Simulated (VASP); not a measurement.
# HfO2: O into a neighbouring O vacancy, part 5 of 5

How hard is this move in HfO2: O into a neighbouring O vacancy? Both ends are relaxed first, then a band of images between them. The start is a cell from a database of measured crystal structures.

VASP 6.6.1; PBEsol; plane waves and PAW (Hf, O).

So far. Step 4 (Relax the start): The run ended after 26 ionic steps, 3.725 eV below its first step, once the forces on the free atoms met EDIFFG = -0.05. Step 5 (Relax the end): The run ended after 28 ionic steps, 3.998 eV below its first step, once the forces on the free atoms met EDIFFG = -0.05.

## (6) Nudged elastic band (continued)

From OUTCAR (step 6):

```text
NELECT = 184

 ion  position               nearest neighbor table
   1  0.003  0.002  0.999-  23 2.10  24 2.14  17 2.16  20 2.16  21 2.20  26 2.20  27 2.33  30 2.33
                             2 3.46   7 3.50   4 3.51   5 3.53   8 3.54   6 3.54   9 3.55  10 3.55
   2  0.002  0.003  0.324-  22 2.05  18 2.08  15 2.08  21 2.09  24 2.13  31 2.38  28 2.39  25 2.73
                             1 3.46   4 3.47   7 3.47   8 3.51   5 3.51  11 3.55  11 3.55   3 3.58
   3  0.005  0.005  0.659-  26 2.12  29 2.12  32 2.12  16 2.14  19 2.14  22 2.23  25 2.58  23 2.58
                             8 3.52   5 3.52   6 3.53   9 3.53  12 3.55  12 3.55   9 3.57   6 3.57
   4  1.000  0.497  0.001-  23 2.11  29 2.13  24 2.14  20 2.18  14 2.18  18 2.21  33 2.30  27 2.32
                             2 3.47   1 3.51   7 3.52  12 3.53  10 3.54   5 3.55   6 3.56  10 3.56
   5  0.983  0.511  0.335-  25 1.93  34 2.08  27 2.09  28 2.09  21 2.12  18 2.13  19 2.13   8 3.36
                            11 3.42  12 3.51   2 3.51   3 3.52   1 3.53   6 3.54   4 3.55   2 3.59
   6  0.003  0.499  0.665-  35 2.12  20 2.15  13 2.15  26 2.19  29 2.19  19 2.23  28 2.25  22 2.25
                            10 3.50  11 3.50   9 3.52  12 3.53   3 3.53   5 3.54   1 3.54   4 3.56
   7  0.496  0.000  0.001-  23 2.11  32 2.14  24 2.14  17 2.18  14 2.18  15 2.22  33 2.30  30 2.32
                             2 3.47   1 3.50   4 3.52  12 3.53  10 3.54   8 3.55   9 3.56  10 3.56
   8  0.510  0.984  0.335-  25 1.93  34 2.08  30 2.08  31 2.09  21 2.12  15 2.13  16 2.13   5 3.36
                            11 3.42   2 3.51  12 3.51   3 3.52   1 3.54   9 3.54   7 3.55   2 3.59
   9  0.499  0.004  0.665-  35 2.12  17 2.15  13 2.15  26 2.19  32 2.19  16 2.23  31 2.25  22 2.25
                            10 3.50  11 3.51   6 3.52  12 3.53   3 3.53   8 3.54   1 3.55   7 3.56
  10  0.505  0.505  0.990-  30 2.07  27 2.08  33 2.12  17 2.17  20 2.17  14 2.18  35 2.21  12 3.46
                             6 3.50   9 3.50   4 3.54   7 3.54   1 3.55   1 3.55   7 3.56   4 3.56
  11  0.502  0.503  0.339-  28 2.06  34 2.06  31 2.06  33 2.08  13 2.22  15 2.22  18 2.23   8 3.42
                             5 3.42  12 3.49   6 3.50   9 3.51   2 3.55   2 3.55   7 3.56   4 3.57
  12  0.498  0.498  0.670-  13 2.09  14 2.10  19 2.16  16 2.16  35 2.20  34 2.24  32 2.29  29 2.29
                            10 3.46  11 3.49   5 3.51   8 3.51   7 3.53   4 3.53   9 3.53   6 3.53
  13  0.374  0.375  0.594-  12 2.09   6 2.15   9 2.15  11 2.22
[...]
34  0.625  0.625  0.413-  11 2.06   5 2.08   8 2.08  12 2.24
  35  0.637  0.637  0.736-   6 2.12   9 2.12  12 2.20  10 2.21

  tangential force (eV/A)        -0.818671
  left and right image   0.836160  0.835353 A

  tangential force (eV/A)        -0.817711
  left and right image   0.839869  0.838980 A

 E-fermi :   4.4361

 k-point     1 :       0.0000    0.0000    0.0000
  band No.  band energies     occupation
    ...
     88       3.6460      2.00000
     89       3.6593      2.00000
     90       3.7527      2.00000
     91       3.7820      2.00000
     92       4.1744      2.00000
     93       8.2459      0.00000
     94       8.3763      0.00000
     95       8.4147      0.00000
     96       8.5040      0.00000
     97       8.5246      0.00000
    ...

 POSITION                                       TOTAL-FORCE (eV/Angst)
 -----------------------------------------------------------------------------------
      7.54420      7.54063      0.07215         0.019015      0.022922      0.027545
      2.46554      2.45790      0.09640         0.008553      0.015590      0.073690
      5.07237      5.06945      0.00477        -0.092017     -0.105218      0.139410
      2.50279      5.03495      7.55227         0.002990     -0.021265      0.022995
      5.09165      7.46103      7.53796        -0.023919     -0.002355     -0.014881
      7.47721      5.02484      2.58028        -0.002558     -0.003844      0.015137
      0.01939      2.50177      2.53126        -0.019849     -0.003789      0.030573
      7.46410      5.08703      7.53758         0.019129     -0.022936     -0.012068
      5.02734      7.47442      2.58123        -0.013228      0.003084      0.022930
      9.92723      9.92299      5.19291         0.003147      0.000650      0.015802
      5.10390      5.09723      5.12381        -0.019081     -0.013953      0.032898
      7.54308      7.54096      5.03295        -0.003904      0.019369      0.016141
      6.32625      6.32411      3.87298         0.047146      0.046440      0.038562
      8.74989      8.74252      3.87277        -0.031274     -0.037383      0.029046
      6.30998      3.76651      6.25504        -0.048944     -0.002406      0.004702
      8.75883      6.29133      6.20170        -0.043620      0.091492      0.033817
     11.29871      8.72451      6.28062         0.045677     -0.051563      0.009130
      3.77084      6.30126      6.25718        -0.005256     -0.046150      0.005271
      6.29323      8.75346      6.20044         0.091084     -0.044315      0.034640
      8.73289     11.29832      6.28046        -0.051089      0.046169      0.008766
      6.28900      6.28383      8.91403         0.015236      0.014273      0.019460
      8.72970      8.71883      9.10754        -0.083476     -0.085182     -0.091341
     11.37202     11.37157      8.81045         0.145289      0.145014     -0.033499
      1.24785      1.24590      1.38461         0.024952      0.025599      0.051818
[...]
-----------------------------------------------------------------------------------
    total drift:                               -0.132809     -0.037455     -0.254847

  FREE ENERGIE OF THE ION-ELECTRON SYSTEM (eV)
  ---------------------------------------------------
  free  energy   TOTEN  =      -385.0007615246 eV

  energy  without entropy=     -385.0007615246  energy(sigma->0) =     -385.00076152

  tangential force (eV/A)        -0.811342
  left and right image   0.841878  0.840947 A

[... 6 parts as in an earlier step ...]

[... 7 further parts left out ...]
```

The path, image by image:

| image | path (A) | energy (eV) | O25: x, y, z (Å) |
| --- | --- | --- | --- |
| 0 | 0.000 | 0.0000 | 3.812, 3.812, 1.488 |
| 1 | 0.842 | 0.3807 | 3.798, 3.793, 1.897 |
| 2 | 1.683 | 0.7991 | 3.764, 3.761, 2.511 |
| 3 | 2.523 | 0.3713 | 3.728, 3.728, 3.124 |
| 4 | 3.363 | -0.0025 | 3.721, 3.713, 3.521 |

This step gave:

```yaml
electronic_cycles: 241
path_length: 3.363 Å
barrier: 0.7991 eV
barrier_in_the_reverse_direction: 0.8016 eV
barrier_from_a_spline_through_the_images: 0.7991 eV
reaction_energy: -0.002509 eV
```

What the program prints for this run, and its count of cycles, belong to image 1; the force that counts for the threshold is the band's, across the path.

## (7) Summary of results

```
hop                                      : O into a neighbouring O vacancy
barrier                                  : 0.799 eV
barrier in the reverse direction         : 0.802 eV
barrier from a spline through the images : 0.799 eV
reaction energy                          : -0.00251 eV
path length                              : 3.36 Å
```

In words: The barrier is 0.80 eV forwards and 0.80 eV backwards. With an attempt frequency of 10¹³ per second, taken as a typical value, this barrier gives about 10^0 hops a second at 300 K. Both ends are alike and an image sits at the midpoint, which is the saddle if the path is symmetric. The band met its force threshold after 46 steps. Cell and mesh are small and were not tested. The band started on a straight line, so other routes may lie lower.

Measured cost of this study's runs, whether or not they are used above (VASP, PBEsol), all on 6 MPI ranks of Intel Xeon Platinum 8488C (Sapphire Rapids), shared host:

| run | formula | atoms | charge | k-mesh | cutoff | runs | wall time |
| --- | --- | --- | --- | --- | --- | --- | --- |
| cell relaxation | HfO2 | 3 | 0 | 6×6×6 | 520 eV | 1 | 14 s |
| cell relaxation | HfO2 | 3 | 0 | 7×7×7 | 520 eV | 1 | 5.6 s |
| relaxation of atoms | Hf12O23 | 35 | +2 | 2×2×2 | 400 eV | 2 | 23 to 24 min each |
| nudged elastic band | Hf12O23 | 35 | +2 | 2×2×2 | 400 eV | 1 | 50 min |

[Lines on the potential files, build, host, timing and source positions are cut from VASP's logs without a mark.]

[Logs are printed without paths, hosts, clocks, repeated set-up lines and the standing remarks that a program may print on its own settings, such as how far it seeks lower states.]

[Hosts, paths, dates, database ids (printed as entryN), source tags and the programs' standing remarks are cut or masked in the printed files.]

[Runs that stopped without an error message from VASP are left out.]
